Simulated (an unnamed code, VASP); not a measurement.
# In5Cl9 (R-3c): VASP beside the unnamed code, part 2 of 3

One calculation is typed for both programs; each brings its own data sets. How far apart do they land? Of the first pair: The structure shown is the start of the unnamed-code relaxation below; VASP solves that cell, so the two are compared at the walk's first step.

VASP 6.6.1 and the unnamed code.

So far: The structure; the unnamed code: relaxation, PBE.

## 3. VASP: single point, PBE, start cell, pair 1

Level of this step: PBE; plane waves and PAW (In_d, Cl) (VASP).

The same cell, functional, mesh and smearing now go to VASP, with its own data sets.

Lines of VASP's logs that name or quote its potential files are left out.

INCAR reads:

```
SYSTEM = In5Cl9
PREC = Accurate
ENCUT = 400
EDIFF = 1E-06
NELM = 120
ISMEAR = -1
SIGMA = 0.01
LREAL = .FALSE.
ALGO = Normal
GGA = PE
NBANDS = 148
LORBIT = 11
LWAVE = .FALSE.
LCHARG = .FALSE.
ISIF = 2
LASPH = .TRUE.
GGA_COMPAT = .FALSE.
EFERMI = MIDGAP
KPAR = 4
```

POSCAR reads:

```
In5Cl9
1.0
    6.1925310000      3.5752600000      5.9476520000
   -6.1925310000      3.5752600000      5.9476520000
    0.0000000000     -7.1505190000      5.9476520000
In Cl
10 18
Direct
    0.1483264811      0.1483264811      0.1483265019
    0.3516734956      0.3516734956      0.3516735447
    0.8516734722      0.8516734722      0.8516735913
    0.6483264578      0.6483264578      0.6483265485
    0.5664892910      0.2499999589      0.9335107501
    0.2499999712      0.9335106391      0.5664893897
    0.9335106563      0.5664893204      0.2500000233
    0.4335106624      0.7499999945      0.0664893431
    0.7499999822      0.0664893143      0.4335107035
    0.0664892971      0.4335106330      0.7500000699
    0.4175457248      0.5786100780      0.7709955033
    0.5786099981      0.7709954702      0.4175458378
    0.7709955008      0.4175456755      0.5786101297
    0.7290044599      0.9213899320      0.0824543020
    0.9213899795      0.0824541711      0.7290045433
    0.0824541738      0.7290045100      0.9213900101
    0.5824542286      0.4213898754      0.2290045899
    0.4213899553      0.2290044832      0.5824542554
    0.2290044526      0.5824542778      0.4213899635
    0.2709954935      0.0786100214      0.9175457912
    0.2500000007      0.4068486301      0.0931513692
    0.0931513466      0.2499999760      0.4068486774
    0.4068486178      0.0931513589      0.2500000233
    0.7499999527      0.5931513233      0.9068487240
    0.9068486068      0.7499999774      0.5931514159
    0.5931513356      0.9068485945      0.7500000699
    0.9175457796      0.2709954434      0.0786100831
    0.0786099739      0.9175457822      0.2709955499
```

KPOINTS reads:

```
Automatic mesh
0
Gamma
3 3 3
0 0 0
```

PAW data sets: In_d and Cl (PBE family, release 64).

On the command line:

```bash
mpirun -np 4 vasp_std
```

Numbers of over 12 decimals in the logs are rounded to 6 here.

The log of the run:

```text
[banner, memory and clock lines left out]
running    4 mpi-ranks, on    1 nodes
 distrk:  each k-point on    1 cores,    4 groups
 distr:  one band on    1 cores,    1 groups

 POSCAR found type information on POSCAR InCl
 POSCAR found :  2 types and      28 ions
|                                                                             |
|               ----> ADVICE to this user running VASP <----                  |
|                                                                             |
|     You have a (more or less) 'large supercell' and for larger cells it     |
|     might be more efficient to use real-space projection operators.         |
|     Therefore, try LREAL= Auto in the INCAR file.                           |
|     Mind: For very accurate calculation, you might also keep the            |
|     reciprocal projection scheme (i.e. LREAL=.FALSE.).                      |
|                                                                             |

 LDA part: xc-table for (Slater+PW92), standard interpolation
 POSCAR, INCAR and KPOINTS ok, starting setup
 FFT: planning ... GRIDC
 FFT: planning ... GRID_SOFT
 FFT: planning ... GRID
 WAVECAR not read
 entering main loop
       N       E                     dE             d eps       ncg     rms          rms(c)
DAV:   1     0.289028371294E+04    0.28903E+04   -0.94066E+04  1800   0.155E+03
DAV:   2     0.518079603151E+03   -0.23722E+04   -0.23114E+04  1920   0.432E+02
DAV:   3    -0.371106959285E+02   -0.55519E+03   -0.53134E+03  2208   0.221E+02
DAV:   4    -0.894718788977E+02   -0.52361E+02   -0.51883E+02  2304   0.679E+01
DAV:   5    -0.910878314769E+02   -0.16160E+01   -0.16103E+01  2416   0.128E+01    0.194E+01
DAV:   6    -0.863332372646E+02    0.47546E+01   -0.89496E+00  2592   0.167E+01    0.131E+01
DAV:   7    -0.859069958101E+02    0.42624E+00   -0.48949E+00  2472   0.955E+00    0.465E+00
DAV:   8    -0.859220048365E+02   -0.15009E-01   -0.10720E+00  2680   0.642E+00    0.273E+00
DAV:   9    -0.859258303758E+02   -0.38255E-02   -0.11036E-01  2552   0.193E+00    0.962E-01
DAV:  10    -0.859292801492E+02   -0.34498E-02   -0.21869E-02  2384   0.502E-01    0.469E-01
DAV:  11    -0.859304439330E+02   -0.11638E-02   -0.63772E-03  2368   0.549E-01    0.108E-01
DAV:  12    -0.859306015939E+02   -0.15766E-03   -0.10942E-03  2392   0.205E-01    0.487E-02
DAV:  13    -0.859306288267E+02   -0.27233E-04   -0.23202E-04  2528   0.703E-02    0.297E-02
DAV:  14    -0.859306493002E+02   -0.20473E-04   -0.59723E-05  2088   0.256E-02    0.194E-02
DAV:  15    -0.859306506804E+02   -0.13802E-05   -0.50056E-06  1696   0.861E-03    0.115E-02
DAV:  16    -0.859306522600E+02   -0.15796E-05   -0.89589E-06  2024   0.836E-03    0.598E-03
DAV:  17    -0.859306520920E+02    0.16803E-06   -0.96425E-07  1104   0.539E-03
   1 F= -.85930652E+02 E0= -.85930652E+02  d E =0.000000E+00
```

OUTCAR, selected parts (step 3):

```text
ion  position               nearest neighbor table
   1  0.148  0.148  0.148-  27 2.43  20 2.43  28 2.43  23 2.66  22 2.66  21 2.66   2 3.63
   2  0.352  0.352  0.352-  17 2.43  18 2.43  19 2.43  23 2.66  21 2.66  22 2.66   1 3.63
   3  0.852  0.852  0.852-  16 2.43  14 2.43  15 2.43  26 2.66  25 2.66  24 2.66   4 3.63
   4  0.648  0.648  0.648-  11 2.43  12 2.43  13 2.43  26 2.66  24 2.66  25 2.66   3 3.63
   5  0.566  0.250  0.934-
   6  0.250  0.934  0.566-
   7  0.934  0.566  0.250-
   8  0.434  0.750  0.066-
   9  0.750  0.066  0.434-
  10  0.066  0.434  0.750-
  11  0.418  0.579  0.771-   4 2.43
  12  0.579  0.771  0.418-   4 2.43
  13  0.771  0.418  0.579-   4 2.43
  14  0.729  0.921  0.082-   3 2.43
  15  0.921  0.082  0.729-   3 2.43
  16  0.082  0.729  0.921-   3 2.43
  17  0.582  0.421  0.229-   2 2.43
  18  0.421  0.229  0.582-   2 2.43
  19  0.229  0.582  0.421-   2 2.43
  20  0.271  0.079  0.918-   1 2.43
  21  0.250  0.407  0.093-   2 2.66   1 2.66
  22  0.093  0.250  0.407-   1 2.66   2 2.66
  23  0.407  0.093  0.250-   2 2.66   1 2.66
  24  0.750  0.593  0.907-   3 2.66   4 2.66
  25  0.907  0.750  0.593-   3 2.66   4 2.66
  26  0.593  0.907  0.750-   3 2.66   4 2.66
  27  0.918  0.271  0.079-   1 2.43
  28  0.079  0.918  0.271-   1 2.43

  LATTYP: Found a trigonal (rhomboedric) cell.
 ALAT       =     9.3007787998
 COS(alpha) =     0.1133998946

 Subroutine GETGRP returns: Found 12 space group operations
 (whereof  6 operations were pure point group operations)

The static configuration has the point symmetry S_6 .
 The point group associated with its full space group is D_3d.

 Found      6 irreducible k-points:

   k-points           NKPTS =      6   k-points in BZ     NKDIM =      6   number of bands    NBANDS=    148

   dimension x,y,z NGX =    64 NGY =   64 NGZ =   64
   dimension x,y,z NGXF=   128 NGYF=  128 NGZF=  128

   ENCUT  =  400.0 eV  29.40 Ry    5.42 a.u.  15.17 15.17 15.17*2*pi/ulx,y,z

   NELECT =     256.0000    total number of electrons

 k-points in reciprocal lattice and weights: Automatic mesh
   0.00000000  0.00000000  0.00000000       0.037
   0.33333333 -0.00000000 -0.00000000       0.222
   0.33333333  0.33333333 -0.00000000       0.222
  -0.33333333  0.33333333  0.00000000       0.222
   0.33333333  0.33333333  0.33333333       0.074
  -0.33333333  0.33333333  0.33333333       0.222

 average (electrostatic) potential at core
       1 -98.5081       2 -98.5081       3 -98.5081       4 -98.5081       5 -97.8806
       6 -97.8806       7 -97.8806       8 -97.8806       9 -97.8806      10 -97.8806
      11 -92.3458      12 -92.3457      13 -92.3457      14 -92.3458      15 -92.3458
      16 -92.3458      17 -92.3458      18 -92.3458      19 -92.3457      20 -92.3458
      21 -92.7685      22 -92.7685      23 -92.7685      24 -92.7685      25 -92.7685
      26 -92.7685      27 -92.3458      28 -92.3458

 E-fermi :   2.9415

 k-point     1 :       0.0000    0.0000    0.0000
  band No.  band energies     occupation
    ...
    124       1.0108      2.00000
    125       1.4663      2.00000
    126       1.4663      2.00000
    127       1.4691      2.00000
    128       1.4691      2.00000
    129       4.5285      0.00000
    130       4.6597      0.00000
    131       4.9922      0.00000
    132       5.4141      0.00000
    133       5.9109      0.00000
    ...

 k-point     2 :       0.3333   -0.0000   -0.0000
  band No.  band energies     occupation
    ...
    124       1.0300      2.00000
    125       1.2430      2.00000
    126       1.3891      2.00000
    127       1.4595      2.00000
    128       1.4677      2.00000
    129       4.6898      0.00000
    130       4.7762      0.00000
    131       4.9818      0.00000
    132       5.1947      0.00000
    133       5.8266      0.00000
    ...

 k-point     3 :       0.3333    0.3333   -0.0000
  band No.  band energies     occupation
    ...
    124       1.2275      2.00000
    125       1.2838      2.00000
    126       1.3584      2.00000
    127       1.3958      2.00000
    128       1.4869      2.00000
    129       4.6509      0.00000
    130       4.8112      0.00000
    131       5.0482      0.00000
    132       5.1567      0.00000
    133       5.7409      0.00000
    ...

  Total        6.2564134      6.2564142      5.6957278      0.0000000      0.0000003     -0.0000000
  in kB       12.6871315     12.6871331     11.5501395      0.0000000      0.0000006     -0.0000000
  external PRESSURE =      12.3081347 kB  Pullay stress =       0.0000000 kB

  energy-cutoff  :      400.00
  volume of cell :      790.08
      direct lattice vectors                 reciprocal lattice vectors
     6.192531000  3.575260000  5.947652000     0.080742430  0.046616661  0.056044523
    -6.192531000  3.575260000  5.947652000    -0.080742430  0.046616661  0.056044523
     0.000000000 -7.150519000  5.947652000     0.000000000 -0.093233321  0.056044531

 POSITION                                       TOTAL-FORCE (eV/Angst)
 -----------------------------------------------------------------------------------
      0.00000     -0.00000      2.64658        -0.000000      0.000000      0.025510
      0.00000      0.00000      6.27490        -0.000000     -0.000000     -0.025510
      0.00000      0.00000     15.19637        -0.000000     -0.000000     -0.025510
      0.00000     -0.00000     11.56806        -0.000000      0.000000      0.025510
      1.95987     -3.75592     10.40839        -0.005886     -0.010196      0.000000
     -4.23266      0.18067     10.40839        -0.005886      0.010196      0.000000
      2.27279      3.57526     10.40839         0.011773     -0.000000     -0.000000
     -1.95987      3.75593      7.43457         0.005886      0.010196      0.000000
      4.23266     -0.18066      7.43457         0.005886     -0.010196      0.000000
     -2.27279     -3.57526      7.43456        -0.011773     -0.000000      0.000000
     -0.99740     -1.95150     10.51040        -0.058879     -0.122407     -0.070640
     -1.19135      1.83952     10.51040        -0.076568      0.112195     -0.070640
      2.18875      0.11198     10.51040         0.135447      0.010212     -0.070640
     -1.19135      5.31100     10.30638        -0.076568     -0.112195      0.070640
      5.19514     -1.62376     10.30638        -0.058879      0.122407      0.070640
     -4.00378     -3.68724     10.30638         0.135447     -0.010212      0.070640
      0.99740      1.95150      7.33255         0.058879      0.122407      0.070640
      1.19135     -1.83952      7.33255         0.076568     -0.112195      0.070640
     -2.18875     -0.11198      7.33255        -0.135447     -0.010212      0.070640
      1.19135     -5.31100      7.53658         0.076568      0.112195     -0.070640
     -0.97129      1.68232      4.46074        -0.067130      0.116273      0.000000
     -0.97129     -1.68232      4.46074        -0.067130     -0.116273      0.000000
      1.94258      0.00000      4.46074         0.134261     -0.000000     -0.000000
      0.97129     -1.68232     13.38222         0.067130     -0.116273      0.000000
      0.97129      1.68232     13.38222         0.067130      0.116273      0.000000
     -1.94258      0.00000     13.38222        -0.134261     -0.000000      0.000000
      4.00378      3.68724      7.53658        -0.135447      0.010212     -0.070640
     -5.19514      1.62376      7.53657         0.058879     -0.122407     -0.070640
 -----------------------------------------------------------------------------------
    total drift:                                0.000143      0.009111      0.000537

  FREE ENERGIE OF THE ION-ELECTRON SYSTEM (eV)
  ---------------------------------------------------
  free  energy   TOTEN  =       -85.9306520920 eV

  energy  without entropy=      -85.9306520920  energy(sigma->0) =      -85.93065209

 total charge
# of ion       s       p       d       tot
------------------------------------------
    1        0.679   0.599   9.989  11.267
    2        0.679   0.599   9.989  11.267
    3        0.679   0.599   9.989  11.267
    4        0.679   0.599   9.989  11.267
    5        1.223   0.084   9.846  11.153
    6        1.223   0.084   9.846  11.153
    7        1.223   0.084   9.846  11.153
    8        1.223   0.084   9.846  11.153
    9        1.223   0.084   9.846  11.153
   10        1.223   0.084   9.846  11.153
   11        1.604   3.511   0.000   5.115
   12        1.604   3.511   0.000   5.115
   13        1.604   3.511   0.000   5.115
   14        1.604   3.511   0.000   5.115
   15        1.604   3.511   0.000   5.115
   16        1.604   3.511   0.000   5.115
   17        1.604   3.511   0.000   5.115
   18        1.604   3.511   0.000   5.115
   19        1.604   3.511   0.000   5.115
   20        1.604   3.511   0.000   5.115
   21        1.607   3.515   0.000   5.122
   22        1.607   3.515   0.000   5.122
   23        1.607   3.515   0.000   5.122
   24        1.607   3.515   0.000   5.122
   25        1.607   3.515   0.000   5.122
   26        1.607   3.515   0.000   5.122
   27        1.604   3.511   0.000   5.115
   28        1.604   3.511   0.000   5.115
--------------------------------------------------
tot         38.938  66.117  99.033 204.088

[... 3 further parts left out ...]
```

The run ends at a pressure of 1.23 GPa, with forces up to 0.15 eV/Å.

## 4. Comparison

Known differences besides the potentials themselves: the cutoff is 420 eV in the unnamed code and 400 eV in VASP. Total energies have different zeros and are not compared.

Forces on 10 of the 28 atoms, those with the largest forces and the largest differences (eV/Å; atoms numbered as in POSCAR):

```csv
atom,"unnamed code x, y, z","VASP x, y, z"
In1,"0.000, 0.000, 0.030","0.000, 0.000, 0.026"
In2,"0.000, 0.000, -0.030","0.000, 0.000, -0.026"
In3,"0.000, 0.000, -0.030","0.000, 0.000, -0.026"
Cl11,"-0.059, -0.123, -0.072","-0.059, -0.122, -0.071"
Cl15,"-0.059, 0.123, 0.072","-0.059, 0.122, 0.071"
Cl16,"0.136, -0.011, 0.072","0.135, -0.010, 0.071"
Cl17,"0.059, 0.123, 0.072","0.059, 0.122, 0.071"
Cl19,"-0.136, -0.011, 0.072","-0.135, -0.010, 0.071"
Cl27,"-0.136, 0.011, -0.072","-0.135, 0.010, -0.071"
Cl28,"0.059, -0.123, -0.072","0.059, -0.122, -0.071"
```

The forces differ by 1.2 meV/Å r.m.s., which is 1.8 % of the r.m.s. force of 0.068 eV/Å (both taken over all components).

## 5. The unnamed code: relaxation, PBE

This run makes the geometry at which the two programs are then compared. The cell compared in this pair holds 893.09 Å³, against 790.08 Å³ for the pair before.

The structure compared here is the end of the unnamed-code relaxation.

This is the run of step 2 again, met here at its other cell.

[end of part 2 of 3]

[Lines on the potential files, build, host, timing and source positions are cut from VASP's logs without a mark.]

[Logs are printed without paths, hosts, clocks, repeated set-up lines and the standing remarks that a program may print on its own settings, such as how far it seeks lower states.]

[Hosts, paths, dates, database ids (printed as entryN), source tags and the programs' standing remarks are cut or masked in the printed files.]

[VASP runs that did not converge can be left out without a line of their own.]
